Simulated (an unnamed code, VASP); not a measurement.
# Cross-check of HfS2 between VASP and the unnamed code

One calculation is typed for both programs; each brings its own data sets and cutoff. How far apart do they land?

Calculated with the unnamed code; plane waves, with VASP 6.6.1 beside it; band structure at LDA, band structure at PBE and band structure at PBE, spin-orbit coupling.

**1. Set-up**

It takes space group P-3m1 (No. 164, trigonal). The conventional cell has a = 3.640 Å, b = 3.640 Å, c = 6.056 Å, α = 90.00°, β = 90.00°, γ = 120.00°. Nearest to Hf lie 6 S at 2.54 Å. Nearest to S lie 3 Hf at 2.54 Å. Farther neighbours and most contacts between anions are not listed.

Coordinates:

```cif
data_structure
_symmetry_space_group_name_H-M 'P 1'
_symmetry_Int_Tables_number 1
_cell_length_a 3.6397
_cell_length_b 3.6397
_cell_length_c 6.0556
_cell_angle_alpha 90.000
_cell_angle_beta 90.000
_cell_angle_gamma 120.000
_cell_volume 69.47
loop_
_atom_site_label
_atom_site_type_symbol
_atom_site_fract_x
_atom_site_fract_y
_atom_site_fract_z
_atom_site_occupancy
Hf1 Hf 0.00000 0.00000 0.00000 1
S2 S 0.66667 0.33333 0.76395 1
S3 S 0.33333 0.66667 0.23605 1
```

**2. VASP: band structure, LDA**

The same path points are solved in both programs, so levels can be compared one by one.

Lines of VASP's logs that name or quote its potential files are left out.

INCAR reads:

```
SYSTEM = HfS2
PREC = Accurate
ENCUT = 400
EDIFF = 1E-06
NELM = 100
ISMEAR = 0
SIGMA = 0.02
LREAL = .FALSE.
ALGO = Normal
GGA = CA
NBANDS = 24
LORBIT = 11
LWAVE = .FALSE.
LCHARG = .FALSE.
KPAR = 4
```

POSCAR reads:

```
HfS2
1.0
    3.6396641800      0.0000000000      0.0000000000
   -1.8198320900      3.1520416411      0.0000000000
    0.0000000000      0.0000000000      6.0555624700
Hf S
1 2
Direct
    0.0000000000      0.0000000000      0.0000000000
    0.6666666700      0.3333333300      0.7639520500
    0.3333333300      0.6666666700      0.2360479500
```

KPOINTS reads:

```
Automatic mesh
0
Gamma
4 4 3
0 0 0
```

KPOINTS_OPT reads:

```
Line mode
16
Line-mode
Reciprocal
  0.00000000   0.00000000   0.00000000 GAMMA
  0.50000000   0.00000000   0.00000000 M

  0.50000000   0.00000000   0.00000000 M
  0.33333333   0.33333333   0.00000000 K

  0.33333333   0.33333333   0.00000000 K
  0.00000000   0.00000000   0.00000000 GAMMA

  0.00000000   0.00000000   0.00000000 GAMMA
  0.00000000   0.00000000   0.50000000 A

  0.00000000   0.00000000   0.50000000 A
  0.50000000   0.00000000   0.50000000 L

  0.50000000   0.00000000   0.50000000 L
  0.33333333   0.33333333   0.50000000 H

  0.33333333   0.33333333   0.50000000 H
  0.00000000   0.00000000   0.50000000 A

  0.50000000   0.00000000   0.50000000 L
  0.50000000   0.00000000   0.00000000 M

  0.33333333   0.33333333   0.00000000 K
  0.33333333   0.33333333   0.50000000 H
```

PAW data sets: Hf_pv and S (PBE family, release 64).

The run is started by

```sh
$ mpirun -np 4 vasp_std
```

Numbers of over 12 decimals in the logs are rounded to 6 here.

What it wrote:

```text
[banner, memory and clock lines left out]
running    4 mpi-ranks, on    1 nodes
 distrk:  each k-point on    1 cores,    4 groups
 distr:  one band on    1 cores,    1 groups

 POSCAR found type information on POSCAR HfS
 POSCAR found :  2 types and       3 ions
|                                                                             |
|               ----> ADVICE to this user running VASP <----                  |
|                                                                             |
|     You enforced a specific xc type in the INCAR file but a different       |
|     [... a line on the potential file left out ...]
|     I HOPE YOU KNOW WHAT YOU ARE DOING!                                     |
|                                                                             |

 LDA part: xc-table for (Slater(with rela. corr.)+CA(PZ))
 , standard interpolation
 POSCAR, INCAR and KPOINTS ok, starting setup
 FFT: planning ... GRIDC
 FFT: planning ... GRID_SOFT
 FFT: planning ... GRID
 WAVECAR not read
 entering main loop
       N       E                     dE             d eps       ncg     rms          rms(c)
DAV:   1     0.716231482459E+02    0.71623E+02   -0.90134E+03   440   0.659E+02
DAV:   2    -0.222248129165E+02   -0.93848E+02   -0.90637E+02   568   0.173E+02
DAV:   3    -0.265685493401E+02   -0.43437E+01   -0.43250E+01   560   0.319E+01
DAV:   4    -0.266233655168E+02   -0.54816E-01   -0.54808E-01   536   0.422E+00
DAV:   5    -0.266244197018E+02   -0.10542E-02   -0.10542E-02   584   0.559E-01    0.500E+01
DAV:   6    -0.249230674146E+02    0.17014E+01   -0.29956E+00   512   0.739E+00    0.363E+01
DAV:   7    -0.248506471517E+02    0.72420E-01   -0.12119E+00   560   0.558E+00    0.375E+00
DAV:   8    -0.247928837913E+02    0.57763E-01   -0.22499E-01   480   0.223E+00    0.142E+00
DAV:   9    -0.247873147777E+02    0.55690E-02   -0.27911E-02   544   0.846E-01    0.643E-01
DAV:  10    -0.247876382483E+02   -0.32347E-03   -0.47664E-03   520   0.294E-01    0.401E-01
DAV:  11    -0.247876509920E+02   -0.12744E-04   -0.12499E-04   552   0.587E-02    0.101E-01
DAV:  12    -0.247876387461E+02    0.12246E-04   -0.30071E-05   536   0.278E-02    0.177E-02
DAV:  13    -0.247876392687E+02   -0.52257E-06   -0.62677E-06   536   0.101E-02
   1 F= -.24787639E+02 E0= -.24787639E+02  d E =-.111912E-32
 Start KPOINTS_OPT (optional k-point list driver)
k-point batch [1-9\144]
       N       E                     dE             ncg
DAV:   1    -0.866047275005E+03   -0.18650E+04      432
DAV:   2    -0.172123813605E+04   -0.85519E+03      552
DAV:   3    -0.176329071352E+04   -0.42053E+02      576
DAV:   4    -0.176381741758E+04   -0.52670E+00      528
DAV:   5    -0.176382771344E+04   -0.10296E-01      616
DAV:   6    -0.176382795511E+04   -0.24167E-03      544
DAV:   7    -0.176382796236E+04   -0.72478E-05      608
DAV:   8    -0.176382796256E+04   -0.20410E-06      408
[...]
k-point batch [136-144\144]
       N       E                     dE             ncg
DAV:   1    -0.909558512454E+03   -0.77811E+04      432
DAV:   2    -0.178918234082E+04   -0.87962E+03      560
DAV:   3    -0.183034589843E+04   -0.41164E+02      584
DAV:   4    -0.183081593818E+04   -0.47004E+00      544
DAV:   5    -0.183082463541E+04   -0.86972E-02      584
DAV:   6    -0.183082484840E+04   -0.21299E-03      520
DAV:   7    -0.183082485466E+04   -0.62552E-05      600
DAV:   8    -0.183082485482E+04   -0.16733E-06      384
```

From OUTCAR (step 2):

```text
ion  position               nearest neighbor table
   1  0.000  0.000  0.000-   2 2.54   3 2.54   3 2.54   2 2.54   2 2.54   3 2.54
   2  0.667  0.333  0.764-   1 2.54   1 2.54   1 2.54
   3  0.333  0.667  0.236-   1 2.54   1 2.54   1 2.54

  LATTYP: Found a hexagonal cell.
 ALAT       =     3.6396641800
 C/A-ratio  =     1.6637695596

 Subroutine GETGRP returns: Found 12 space group operations
 (whereof 12 operations were pure point group operations)

The static configuration has the point symmetry D_3d.

 Found      9 irreducible k-points:

   k-points           NKPTS =      9   k-points in BZ     NKDIM =      9   number of bands    NBANDS=     24

   dimension x,y,z NGX =    24 NGY =   24 NGZ =   40
   dimension x,y,z NGXF=    48 NGYF=   48 NGZF=   80

   ENCUT  =  400.0 eV  29.40 Ry    5.42 a.u.   5.94  5.94  9.88*2*pi/ulx,y,z

   NELECT =      22.0000    total number of electrons

 k-points in reciprocal lattice and weights: Automatic mesh
   0.00000000  0.00000000  0.00000000       0.021
   0.25000000 -0.00000000  0.00000000       0.125
   0.50000000 -0.00000000  0.00000000       0.062
   0.25000000  0.25000000  0.00000000       0.125
   0.00000000  0.00000000  0.33333333       0.042
   0.25000000 -0.00000000  0.33333333       0.125
   0.00000000  0.25000000  0.33333333       0.125
   0.50000000 -0.00000000  0.33333333       0.125
   0.25000000  0.25000000  0.33333333       0.250

 average (electrostatic) potential at core
       1 -39.3338       2 -87.5634       3 -87.5634

 E-fermi :   2.8199

 k-point     1 :       0.0000    0.0000    0.0000
  band No.  band energies     occupation
    ...
      7      -0.1119      2.00000
      8      -0.1119      2.00000
      9       2.6083      2.00000
     10       2.6547      2.00000
     11       2.6547      2.00000
     12       4.5096      0.00000
     13       4.5096      0.00000
     14       5.1737      0.00000
     15       7.9027      0.00000
     16       8.1914      0.00000
    ...

 k-point     2 :       0.2500   -0.0000    0.0000
  band No.  band energies     occupation
    ...
      7      -0.5720      2.00000
      8       0.0330      2.00000
      9       0.1746      2.00000
     10       1.6761      2.00000
     11       2.2914      2.00000
     12       4.2032      0.00000
     13       5.7660      0.00000
     14       6.0309      0.00000
     15       8.0118      0.00000
     16       8.3370      0.00000
    ...

 k-point     3 :       0.5000   -0.0000    0.0000
  band No.  band energies     occupation
    ...
      7      -0.1795      2.00000
      8       0.2035      2.00000
      9       0.2251      2.00000
     10       0.8919      2.00000
     11       1.4477      2.00000
     12       3.8394      0.00000
     13       6.5253      0.00000
     14       6.5397      0.00000
     15       8.8431      0.00000
     16       9.0710      0.00000
    ...

  Total       -1.7037565     -1.7037565     -1.3232225      0.0000000      0.0000000      0.0000000
  in kB      -39.2925628    -39.2925628    -30.5165702      0.0000000      0.0000000      0.0000000
  external PRESSURE =     -36.3672320 kB  Pullay stress =       0.0000000 kB

  energy-cutoff  :      400.00
  volume of cell :       69.47
      direct lattice vectors                 reciprocal lattice vectors
     3.639664180  0.000000000  0.000000000     0.274750623  0.158627346  0.000000000
    -1.819832090  3.152041641  0.000000000     0.000000000  0.317254692  0.000000000
     0.000000000  0.000000000  6.055562470     0.000000000  0.000000000  0.165137426

 POSITION                                       TOTAL-FORCE (eV/Angst)
 -----------------------------------------------------------------------------------
      0.00000      0.00000      0.00000         0.000000      0.000000      0.000000
      1.81983      1.05068      4.62616        -0.000000      0.000000      0.239567
     -0.00000      2.10136      1.42940         0.000000     -0.000000     -0.239567
 -----------------------------------------------------------------------------------
    total drift:                               -0.000000     -0.000000      0.000000

  FREE ENERGIE OF THE ION-ELECTRON SYSTEM (eV)
  ---------------------------------------------------
  free  energy   TOTEN  =       -24.7876392687 eV

  energy  without entropy=      -24.7876392687  energy(sigma->0) =      -24.78763927

 total charge
# of ion       s       p       d       tot
------------------------------------------
    1        0.305   6.550   1.468   8.323
    2        1.329   2.399   0.000   3.728
    3        1.329   2.399   0.000   3.728
--------------------------------------------------
tot          2.963  11.347   1.468  15.779

[... 3 further parts left out ...]
```

Harder data sets than Hf_pv exist (the GW ones), and pressures, volumes and forces can shift noticeably with them. At this level the cell is under a tension of 3.6 GPa, so at these settings it is away from equilibrium.

**3. The unnamed code: band structure, LDA**

The unnamed code runs on its default PAW (the set named soft_2) files.

The same cell, functional (in two slightly different forms), mesh and smearing now go to the unnamed code, which takes its cutoff from its data sets.

input.yaml reads:

```yaml
crystal:
  lattice:
    - [3.63966418, 0.0, 0.0]
    - [-1.81983209, 3.1520416411, 0.0]
    - [0.0, 0.0, 6.05556247]
  atoms:
    - { symbol: Hf, position: [0.0, 0.0, 0.0] }
    - { symbol: S, position: [0.66666667, 0.33333333, 0.76395205] }
    - { symbol: S, position: [0.33333333, 0.66666667, 0.23604795] }
hamiltonian:
  xc: lda
  pseudopotentials: { kind: paw }
kpoints:
  mp_grid: { grid: [4, 4, 3] }
  band_path:
    path:
      - [0.0, 0.0, 0.0]
      - [0.13333, 0.0, 0.0]
      - [0.3, 0.0, 0.0]
      - [0.46667, 0.0, 0.0]
      - [0.46667, 0.06667, 0.0]
      - [0.41111, 0.17778, 0.0]
      - [0.35556, 0.28889, 0.0]
      - [0.28889, 0.28889, 0.0]
      - [0.17778, 0.17778, 0.0]
      - [0.06667, 0.06667, 0.0]
      - [0.0, 0.0, 0.03333]
      - [0.0, 0.0, 0.2]
      - [0.0, 0.0, 0.36667]
      - [0.0, 0.0, 0.5]
      - [0.16667, 0.0, 0.5]
      - [0.3, 0.0, 0.5]
      - [0.46667, 0.0, 0.5]
      - [0.5, 0.0, 0.5]
      - [0.46667, 0.06667, 0.5]
      - [0.41111, 0.17778, 0.5]
      - [0.35556, 0.28889, 0.5]
      - [0.28889, 0.28889, 0.5]
      - [0.17778, 0.17778, 0.5]
      - [0.06667, 0.06667, 0.5]
      - [0.5, 0.0, 0.46667]
      - [0.5, 0.0, 0.3]
      - [0.5, 0.0, 0.13333]
      - [0.33333, 0.33333, 0.0]
      - [0.33333, 0.33333, 0.16667]
      - [0.33333, 0.33333, 0.33333]
      - [0.33333, 0.33333, 0.5]
    npoints: 1
scf:
  occupations: { method: gaussian, width: 0.02 }
  n_extra_bands: 7
output:
  forces: true
  stress: true
  eigenvalues: true
```

The run is started by

```sh
$ dft run input.yaml --threads 2 --pin off --max-ram 4608MiB --backend cpu --events-out ev --progress --plain --runs-dir out
```

What it wrote:

```text
scf.n_extra_bands = 7 over 19 filled bands (N_el = 38.0): the run solves 26 bands
Engine: dft, aarch64-unknown-linux-gnu
Pseudopotentials: kind: paw
Pseudopotential: Hf, paw, valence charge 26, recommended cutoff 420 eV (normal), Hf.paw
Pseudopotential: S, paw, valence charge 6, recommended cutoff 420 eV (normal), S.paw
Functional definition: SPW92
  exchange = slater_x
  correlation = pw_c
Crystal: 3 atoms, lattice volume = 69.472 Å³
Basis set: ecut = 420 eV, 1317 PW (Γ)
Bands: 26, of which v1, the nominal top of the filled ones, is band 19 counted from 1 (18 counted from 0)
Symmetry: 12 space group operations
Space group: P-3m1 (ITA 164), of the structure as read, at distance tolerance 4.1e-5 Å
k-points: 9 of 48
Non-local potential: Hf, projectors of the file, l = 0: 3, l = 1: 2, l = 2: 2, l = 3: 3
Non-local potential: S, projectors of the file, l = 0: 2, l = 1: 2, l = 2: 2
PAW form: soft (Blöchl's): semilocal exchange-correlation on the pseudo side does not see the compensation charge
PAW frozen core: Hf, regenerated for the run's functional, and the local potential with it (the file was generated under x = pbe(κ = 0.804, μ = 0.219515), c = pbe(β = 0.066725))
PAW frozen core: S, regenerated for the run's functional, and the local potential with it (the file was generated under x = pbe(κ = 0.804, μ = 0.219515), c = pbe(β = 0.066725))
PAW one-centre angular grid: Hf, 590 points (default); XC on 64 Gauss nodes
PAW one-centre angular grid: S, 110 points (default); XC on 64 Gauss nodes
Initial density: superposition of atomic densities (neutral atoms: chi_scale 0, normalization atom), corrected by the library's trained network
Initial wavefunctions: pseudopotential atomic-orbital guess
Functional: x = slater, c = lda
SCF iter   1: F=—  HF=-17220.539582 eV  |F-HF|=—  |Δ(HF+E_count)|=         —  Δρ=6.04e-3  dr2=3.93e-2  ethr=1.77e-3  ⟨swp⟩=6.2  Hψ=1041  notcnv=0
preconditioner: auto → Resta (q_TF=auto, 2.467 Å⁻¹)  ε∞=4.5  [insulator: Δε(μ)=0.992 eV  Ē_g=13.128 eV  σ=0.020 eV  W_gap=1.00  n_scr=22 (ndim 8)  ℏωp=24.4 eV  f_vac=0.109  D(μ)=0.00/eV (n_scr^D=0)  ε∞_Penn≈4.5]
SCF iter   2: F=—  HF=-17220.531764 eV  |F-HF|=—  |Δ(HF+E_count)|=   7.82e-3  Δρ=2.71e-3  dr2=2.91e-3  ethr=1.03e-4  ⟨swp⟩=3.1  Hψ=487  notcnv=0  defer=15
SCF iter   3: F=—  HF=-17220.531083 eV  |F-HF|=—  |Δ(HF+E_count)|=   6.81e-4  Δρ=1.22e-3  dr2=7.40e-4  ethr=7.67e-6  ⟨swp⟩=2.0  Hψ=283  notcnv=0  defer=15
SCF iter   4: F=—  HF=-17220.530916 eV  |F-HF|=—  |Δ(HF+E_count)|=   1.67e-4  Δρ=4.64e-4  dr2=1.63e-4  ethr=1.95e-6  ⟨swp⟩=2.7  Hψ=417  notcnv=0  defer=15
SCF iter   5: F=—  HF=-17220.530902 eV  |F-HF|=—  |Δ(HF+E_count)|=   1.44e-5  Δρ=1.01e-4  dr2=1.25e-5  ethr=4.28e-7  ⟨swp⟩=2.0  Hψ=306  notcnv=0  defer=15
SCF iter   6: F=—  HF=-17220.530912 eV  |F-HF|=—  |Δ(HF+E_count)|=   1.00e-5  Δρ=2.49e-5  dr2=6.69e-7  ethr=3.28e-8  ⟨swp⟩=2.1  Hψ=284  notcnv=0  defer=15
SCF iter   7: F=-17220.530912 eV  HF=-17220.530912 eV  |F-HF|=8.33e-9  |Δ(HF+E_count)|=   3.77e-7  Δρ=4.63e-6  dr2=1.96e-8  ethr=2.63e-10  ⟨swp⟩=9.3  Hψ=1048  notcnv=0
SCF 1 converged in 7 iterations: F = -17220.530912 eV  dr2 = 1.96e-8
  greatest PAW one-centre occupation: 0.998 electrons in one spin orbital (limit 2), on the Hf atom at site 0 (counted from 0), in its partial waves of l = 3
NSCF: frozen V_eff on 31 k-points
SCF converged after 7 iterations
Free energy (F): -17220.530912 eV
Harris-Foulkes:  -17220.530912 eV  (|F-HF|=8.33e-9)
Internal energy: -17220.530912 eV  (E = F + TS)
E sigma→0 (E₀):  -17220.530912 eV
Fermi energy:    8.723735 eV
--- Per-component energies (eV) ---
  E_band       = -240.438437
  E_kinetic    = 634.950000
  E_local      = -8486.512583  (includes V_loc(G=0)·N_el)
  E_nonlocal   = -1173.571256
  E_hartree    = 3909.764540
  E_xc         = -489.266309
  E_vxc        = -441.025755  (∫ρ·V_xc dr)
  E_paw        = -7822.354510  (= ΣΔE_a)
  E_vpaw       = 1406.193461  (= ΣTr[D̂ρ^β])
  E_aug_tail   = 0.000002  (compensation charges beyond the density's cutoff)
  E_ewald      = -3796.304433
  E_core_change = 2.763638  (= ΣΔE_core)
  E_smearing   = -0.000000  (= −TS)
  E_closure    = 0.000000  (closes the sum)
  Σ components = -17220.530912   (vs F -17220.530912, Δ=0.00e0)
--- Forces (eV/Å), atoms counted from 1 ---
  atom   1  Hf    -0.00000000     0.00000000     0.00000000
  atom   2  S      0.00000000     0.00000000     0.23520905
  atom   3  S      0.00000000    -0.00000000    -0.23520905
  max |Σ_I F_I| component: 1.18e-30 eV/Å
--- Stress (GPa, compression-positive) ---
       -3.829078       0.000000       0.000000
        0.000000      -3.829078       0.000000
        0.000000       0.000000      -2.967992
  P = ⅓ Tr σ = -3.5420 GPa (-35.420 kbar)
--- Band table (eV; the first three rows and the last of 9) ---
  k-point 0: bands = [... 15 lower, 5.4046, 8.1487, 8.1896, 8.1896, 10.0263, 10.0263, 10.6918, 13.3875, ... 3 higher]
  k-point 1: bands = [... 15 lower, 5.4239, 6.9691, 8.1205, 8.1205, 10.0036, 10.0036, 10.9201, 13.9202, ... 3 higher]
  k-point 2: bands = [... 15 lower, 5.5602, 5.6933, 7.2032, 7.8212, 9.7219, 11.2854, 11.5502, 13.5048, ... 3 higher]
  k-point 8: bands = [... 15 lower, 5.4265, 5.9562, 6.1992, 6.9549, 10.5971, 11.0437, 12.0370, 13.4422, ... 3 higher]
```

Run time: 1.4 s. Hardware: 2 threads of Arm Neoverse V1, shared host; peak memory 0.3 GiB.

The column dr2 measures how far the density is from self-consistency, as an energy; F and HF (Harris–Foulkes) agree once it is small.

**4. Differences**

Known differences besides the PAW data sets themselves: the two LDA forms differ slightly; the data sets hold 38 valence electrons in the unnamed code (default PAW (the set named soft_2) files) and 22 in VASP; the cutoff is 420 eV in the unnamed code and 400 eV in VASP; the unnamed code makes its cores anew for this functional, VASP keeps those of its PBE data sets. Total energies have different zeros and are not compared.

Compared:

| quantity | unnamed code | VASP | difference |
| --- | --- | --- | --- |
| pressure (GPa) | -3.54 | -3.64 | +0.09 |
| gap over the path points (eV) | 0.986 | 1.003 | -0.017 |

Forces (eV/Å; atoms numbered as in POSCAR):

| atom | unnamed code x, y, z | VASP x, y, z |
| --- | --- | --- |
| Hf1 | 0.000, 0.000, 0.000 | 0.000, 0.000, 0.000 |
| S2 | 0.000, 0.000, 0.235 | 0.000, 0.000, 0.240 |
| S3 | 0.000, 0.000, -0.235 | 0.000, 0.000, -0.240 |

Levels at points of the path, from each program's valence-band top (eV; 4 filled, then empty):

```
k (reciprocal lattice)                                 unnamed                                    VASP
     0.000 0.000 0.000  -2.81 -0.07 -0.03 -0.03 1.81 1.81 2.48  -2.79 -0.07 -0.02 -0.02 1.83 1.83 2.50
     0.133 0.000 0.000  -2.70 -1.20 -0.50 -0.01 1.81 2.38 2.80  -2.68 -1.20 -0.49 -0.01 1.82 2.40 2.82
     0.300 0.000 0.000  -3.01 -2.48 -1.14 -0.72 1.38 3.31 3.57  -3.00 -2.46 -1.13 -0.72 1.40 3.32 3.59
     0.467 0.000 0.000  -2.49 -2.49 -1.75 -1.24 1.15 3.81 3.85  -2.48 -2.47 -1.74 -1.23 1.17 3.83 3.87
     0.467 0.067 0.000  -2.44 -2.42 -1.75 -1.49 1.36 3.78 3.79  -2.43 -2.40 -1.74 -1.48 1.38 3.80 3.80
     0.411 0.178 0.000  -2.60 -2.26 -2.15 -1.61 2.08 3.53 3.66  -2.58 -2.24 -2.15 -1.59 2.10 3.55 3.68
     0.356 0.289 0.000  -3.40 -2.11 -2.08 -1.63 2.39 3.50 3.61  -3.38 -2.10 -2.07 -1.61 2.40 3.52 3.63
     0.289 0.289 0.000  -3.22 -2.22 -2.11 -1.52 2.40 3.39 3.64  -3.20 -2.21 -2.10 -1.50 2.42 3.41 3.66
     0.178 0.178 0.000  -3.14 -2.40 -1.76 -0.60 2.08 2.75 3.88  -3.13 -2.38 -1.75 -0.60 2.10 2.76 3.90
     0.067 0.067 0.000   -2.73 -0.93 -0.46 0.00 2.04 2.05 2.76   -2.71 -0.93 -0.45 0.00 2.06 2.07 2.77
```

The forces differ by 2.1 meV/Å r.m.s., which is 1.8 % of the r.m.s. force of 0.11 eV/Å (both taken over all components). Among the levels compared (up to four filled and three empty ones at each point), filled levels agree within 24 meV and empty ones within 27 meV. The unnamed code's pressure holds a Pulay correction of 0.02 GPa; VASP's holds none.

(Continued in part 2 of 2.)

[Lines on the potential files, build, host, timing and source positions are cut from VASP's logs without a mark.]

[Logs are printed without paths, hosts, clocks, repeated set-up lines and the standing remarks that a program may print on its own settings, such as how far it seeks lower states.]

[Hosts, paths, dates, database ids (printed as entryN), source tags and the programs' standing remarks are cut or masked in the printed files.]
